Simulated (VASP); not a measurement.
# YMnO3 (P6_3/mmc) in VASP: single point with PBEsol+U

Aim: the single point of YMnO3 with PBEsol+U.

Everything below comes from runs of VASP 6.6.1. Logs are shortened: lines on timing, memory, paths and dates and some standing lists are left out, and cuts for length are marked.

### 1 The cell of the first run

Symmetry: P6_3/mmc, No. 194, hexagonal system. The conventional cell has a = 3.630 Å, b = 3.630 Å, c = 11.353 Å, α = 90.00°, β = 90.00°, γ = 120.00°. Within 3.1 Å of Y (site symmetry -3m) lie 8 O at 2.32 to 2.84 Å. Mn (site symmetry -6m2) has 5 O at 1.85 to 2.10 Å within 2.5 Å. Within 2.9 Å of O (site symmetry -6m2) lie 3 Mn at 2.10 Å and 6 O at 2.80 Å and 2 Y at 2.84 Å. Within 2.5 Å of O (site symmetry 3m) lie 1 Mn at 1.85 Å and 3 Y at 2.32 Å.

### 2 Single point, PBEsol+U, collinear spin, ferromagnetic start

File INCAR:

```
SYSTEM = YMnO3
ALGO = Normal ; EDIFF = 1E-7
ENCUT = 520 ; GGA = PS
ISIF = 2 ; ISMEAR = 0
ISPIN = 2 ; LASPH = .TRUE.
LCHARG = .FALSE. ; LDAU = .TRUE.
LDAUJ = 0 0 0 ; LDAUL = -1 2 -1
LDAUPRINT = 1 ; LDAUTYPE = 2
LDAUU = 0 7 0 ; LMAXMIX = 4
LORBIT = 11 ; LREAL = .FALSE.
LWAVE = .FALSE. ; MAGMOM = 0 0 4 4 0 0 0 0 0 0
NBANDS = 57 ; NELM = 150
PREC = Accurate ; SIGMA = 0.05
```

File KPOINTS:

```
k-points
0
G
  6 6 2
  0 0 0
```

File POSCAR:

```
YMnO3
1.0
    3.6301120900      0.0000000000      0.0000000000
   -1.8150560500      3.1437692900      0.0000000000
    0.0000000000      0.0000000000     11.3534992100
Y Mn O
2 2 6
Direct
    0.0000000000      0.0000000000      0.0000000000
    0.0000000000      0.0000000000      0.5000000000
    0.3333333333      0.6666666667      0.2500000000
    0.6666666667      0.3333333333      0.7500000000
    0.0000000000      0.0000000000      0.2500000000
    0.0000000000      0.0000000000      0.7500000000
    0.3333333333      0.6666666667      0.0870700000
    0.6666666667      0.3333333333      0.5870700000
    0.3333333333      0.6666666667      0.4129300000
    0.6666666667      0.3333333333      0.9129300000
```

Potentials or basis: VASP PAW PBE potentials, release 64 (Y_sv, Mn_pv, O).

Launch:

```
$ cat potpaw_PBE.64/Y_sv/POTCAR potpaw_PBE.64/Mn_pv/POTCAR potpaw_PBE.64/O/POTCAR > POTCAR
$ mpirun -np 1 vasp_std > vasp.out
```

OUTCAR:

```text
SYSTEM = YMnO3
   EDIFF = 1E-7
   ENCUT = 520
   GGA = PS
   ISIF = 2
   ISMEAR = 0
   ISPIN = 2
   LASPH = .TRUE.
   LORBIT = 11
   LREAL = .FALSE.
   NELM = 150
   PREC = Accurate

 ion  position               nearest neighbor table
   1  0.000  0.000  0.000-  10 2.32   7 2.32  10 2.32   7 2.32   7 2.32  10 2.32   5 2.84   6 2.84
                             3 3.53   4 3.53   4 3.53   3 3.53   3 3.53   4 3.53
   2  0.000  0.000  0.500-   8 2.32   9 2.32   8 2.32   9 2.32   8 2.32   9 2.32   5 2.84   6 2.84
                             3 3.53   4 3.53   4 3.53   3 3.53   3 3.53   4 3.53
   3  0.333  0.667  0.250-   7 1.85   9 1.85   5 2.10   5 2.10   5 2.10   2 3.53   1 3.53   2 3.53
                             1 3.53   1 3.53   2 3.53
   4  0.667  0.333  0.750-   8 1.85  10 1.85   6 2.10   6 2.10   6 2.10   2 3.53   1 3.53   2 3.53
                             1 3.53   1 3.53   2 3.53
   5  0.000  0.000  0.250-   3 2.10   3 2.10   3 2.10   1 2.84   2 2.84
   6  0.000  0.000  0.750-   4 2.10   4 2.10   4 2.10   1 2.84   2 2.84
   7  0.333  0.667  0.087-   3 1.85   1 2.32   1 2.32   1 2.32
   8  0.667  0.333  0.587-   4 1.85   2 2.32   2 2.32   2 2.32
   9  0.333  0.667  0.413-   3 1.85   2 2.32   2 2.32   2 2.32
  10  0.667  0.333  0.913-   4 1.85   1 2.32   1 2.32   1 2.32

  LATTYP: Found a hexagonal cell.
 ALAT       =     3.6301120900
 C/A-ratio  =     3.1275891566

  Lattice vectors:

 A1 = (   3.6301120900,   0.0000000000,   0.0000000000)
 A2 = (  -1.8150560500,   3.1437692900,   0.0000000000)
 A3 = (   0.0000000000,   0.0000000000,  11.3534992100)

Analysis of symmetry for initial positions (statically):
=====================================================================
 Subroutine PRICEL returns:
 Original cell was already a primitive cell.

 Routine SETGRP: Setting up the symmetry group for a
 hexagonal supercell.

 Subroutine GETGRP returns: Found 24 space group operations
 (whereof 12 operations were pure point group operations)
 out of a pool of 24 trial point group operations.

The static configuration has the point symmetry D_3d.
 The point group associated with its full space group is D_6h.

Analysis of symmetry for dynamics (positions and initial velocities):
=====================================================================
 Subroutine PRICEL returns:
 Original cell was already a primitive cell.
[... 249 lines left out ...]

 val. band max:        3.2346313089   @ k =   0.0000   0.0000   0.0000
 cond. band min:       3.3025153839   @ k =   0.0000   0.0000   0.5000
 fundamental gap:      0.0678840749
 Fermi energy:         3.3003803090

 spin component 1

 k-point     1 :       0.0000    0.0000    0.0000
  band No.  band energies     occupation
      1     -46.7084      1.00000
      2     -46.7083      1.00000
      3     -46.4690      1.00000
      4     -46.4690      1.00000
      5     -46.4690      1.00000
      6     -46.4690      1.00000
[... 787 lines left out ...]
     53       9.0770      0.00000
     54       9.0770      0.00000
 Fermi energy:         3.3003803090

 spin component 2

 k-point     1 :       0.0000    0.0000    0.0000
  band No.  band energies     occupation
      1     -42.7023      1.00000
      2     -42.7021      1.00000
      3     -41.9173      1.00000
      4     -41.9173      1.00000
      5     -41.9173      1.00000
      6     -41.9173      1.00000
[... 787 lines left out ...]
     53       9.6220      0.00000
     54       9.6220      0.00000
 [bands above 54 left out]

------------------------ aborting loop because EDIFF is reached ----------------------------------------

  FORCE on cell =-STRESS in cart. coord.  units (eV):
  Direction    XX          YY          ZZ          XY          YZ          ZX
  --------------------------------------------------------------------------------------
  -------------------------------------------------------------------------------------
  Total       -4.6979825     -4.6979825      1.5736001      0.0000000      0.0000000      0.0000000
  in kB      -58.0926970    -58.0926971     19.4582830      0.0000001      0.0000000      0.0000000
  external PRESSURE =     -32.2423703 kB  Pullay stress =       0.0000000 kB

 VOLUME and BASIS-vectors are now :
 -----------------------------------------------------------------------------
  energy-cutoff  :      520.00
  volume of cell :      129.57
      direct lattice vectors                 reciprocal lattice vectors
     3.630112090  0.000000000  0.000000000     0.275473587  0.159044750  0.000000000
    -1.815056050  3.143769290  0.000000000     0.000000000  0.318089500  0.000000000
     0.000000000  0.000000000 11.353499210     0.000000000  0.000000000  0.088078572

 POSITION                                       TOTAL-FORCE (eV/Angst)
 -----------------------------------------------------------------------------------
      0.00000      0.00000      0.00000         0.000000     -0.000000      0.000000
      0.00000      0.00000      5.67675         0.000000     -0.000000      0.000000
     -0.00000      2.09585      2.83837         0.000000      0.000000      0.000000
      1.81506      1.04792      8.51512        -0.000000      0.000000     -0.000000
      0.00000      0.00000      2.83837         0.000000      0.000000      0.000000
      0.00000      0.00000      8.51512        -0.000000     -0.000000     -0.000000
     -0.00000      2.09585      0.98855        -0.000000     -0.000000     -1.395766
      1.81506      1.04792      6.66530         0.000000     -0.000000     -1.395766
     -0.00000      2.09585      4.68820        -0.000000      0.000000      1.395766
      1.81506      1.04792     10.36495        -0.000000     -0.000000      1.395766
 -----------------------------------------------------------------------------------
    total drift:                                0.000000     -0.000000      0.000000

  FREE ENERGIE OF THE ION-ELECTRON SYSTEM (eV)
  ---------------------------------------------------
  free  energy   TOTEN  =       -84.6403201186 eV

  energy  without entropy=      -84.6393149318  energy(sigma->0) =      -84.63981753

 total charge

# of ion       s       p       d       f       tot
--------------------------------------------------
    1        2.169   6.457   0.918   0.141   9.685
    2        2.169   6.457   0.918   0.141   9.685
    3        0.301   6.342   4.828   0.000  11.470
    4        0.301   6.342   4.828   0.000  11.470
    5        1.555   3.391   0.000   0.000   4.946
    6        1.555   3.391   0.000   0.000   4.946
    7        1.555   3.502   0.000   0.000   5.057
    8        1.555   3.502   0.000   0.000   5.057
    9        1.555   3.502   0.000   0.000   5.057
   10        1.555   3.502   0.000   0.000   5.057
--------------------------------------------------
tot         14.267  46.388  11.492   0.283  72.429

 magnetization (x)

# of ion       s       p       d       f       tot
--------------------------------------------------
    1        0.004   0.007   0.012   0.000   0.023
    2        0.004   0.007   0.012   0.000   0.023
    3        0.033   0.041   4.004   0.000   4.078
    4        0.033   0.041   4.004   0.000   4.078
    5        0.006  -0.109   0.000   0.000  -0.103
    6        0.006  -0.109   0.000   0.000  -0.103
    7       -0.003  -0.050   0.000   0.000  -0.053
    8       -0.003  -0.050   0.000   0.000  -0.053
    9       -0.003  -0.050   0.000   0.000  -0.053
   10       -0.003  -0.050   0.000   0.000  -0.053
--------------------------------------------------
tot          0.075  -0.323   8.032   0.000   7.785
```

stdout:

```text
POSCAR found type information on POSCAR Y MnO
 POSCAR found :  3 types and      10 ions
 scaLAPACK will be used
 -----------------------------------------------------------------------------
|                                                                             |
|                                                                             |
|     You enforced a specific xc type in the INCAR file but a different       |
|     I HOPE YOU KNOW WHAT YOU ARE DOING!                                     |
|                                                                             |
 -----------------------------------------------------------------------------

 LDA part: xc-table for (Slater+PW92), standard interpolation
 POSCAR, INCAR and KPOINTS ok, starting setup
 FFT: planning ... GRIDC
 FFT: planning ... GRID_SOFT
 FFT: planning ... GRID
 WAVECAR not read
 entering main loop
```

Run time: 6.3 min. Hardware: 1 thread of Intel Xeon (Emerald Rapids), shared host; peak memory 0.4 GiB.

What came out:

| Quantity | Value |
| --- | --- |
| Free energy | -84.6403 eV |
| Pressure | -3.2 GPa |
| Largest force | 1.396 eV/Å |
| Band gap on the k mesh | zero (filled and empty bands touch) |
| Net moment | 8.00 μB per cell |
| Site moments | Y +0.02; Mn +4.08; O -0.10, -0.05 (each value once) μB |
| Valence electrons inside the program's atomic spheres | Y 9.69; Mn 11.47; O 4.95, 5.06 (each value once) |

Forces on the atoms (eV/Å):
```
Y    0.000  0.000  0.000
Y    0.000  0.000  0.000
Mn   0.000  0.000  0.000
Mn   0.000  0.000  0.000
O    0.000  0.000  0.000
O    0.000  0.000  0.000
O    0.000  0.000 -1.396
O    0.000  0.000 -1.396
O    0.000  0.000  1.396
O    0.000  0.000  1.396
```

Stress tensor (GPa, compression positive):
```
-5.81  0.00  0.00
 0.00 -5.81  0.00
 0.00  0.00  1.95
```

Levels at points of the mesh, in eV from the Fermi level:
Spin up:
```tsv
k point	band 42	band 43	band 44	band 45	band 46	band 47	band 48	band 49	band 50	band 51
(0.00, 0.00, 0.00)	-0.79	-0.30	-0.09	-0.07	-0.07	0.05	0.05	3.96	5.00	5.00
(0.50, 0.00, 0.00)	-1.41	-1.14	-1.03	-1.00	-0.93	1.50	1.89	4.62	4.63	5.37
(0.00, 0.00, 0.50)	-1.26	-0.17	-0.17	0.00	0.00	0.00	0.00	4.67	4.67	5.08
(0.50, 0.00, 0.50)	-1.69	-1.06	-1.06	-1.05	-1.05	1.73	1.73	4.63	4.63	5.88
```
Spin down:
```csv
k point,band 36,band 37,band 38,band 39,band 40,band 41
"(0.00, 0.00, 0.00)",-1.52,-1.52,-0.90,2.87,3.08,4.59
"(0.50, 0.00, 0.00)",-1.53,-1.09,-0.95,4.03,4.36,4.39
"(0.00, 0.00, 0.50)",-1.68,-1.30,-1.30,3.01,3.01,4.84
"(0.50, 0.00, 0.50)",-1.64,-1.07,-1.07,4.22,4.22,4.52
```

Eigenvalues of the final occupation matrices:
```
    site  spin  trace               eigenvalues
site 3 d     1   4.43  0.58 0.96 0.96 0.97 0.97
site 3 d     2   0.42  0.05 0.05 0.05 0.05 0.22
site 4 d     1   4.43  0.58 0.96 0.96 0.97 0.97
site 4 d     2   0.42  0.05 0.05 0.05 0.05 0.22
```

Caveat: the stress differs along the axes, from -6 to 2 GPa; the PAW data sets were made with another functional, which shifts forces and pressure a little; the run started ferromagnetic, and an antiferromagnetic order may lie lower in energy.

The gap in the log of VASP goes by the Fermi energy; the results here count the filled bands.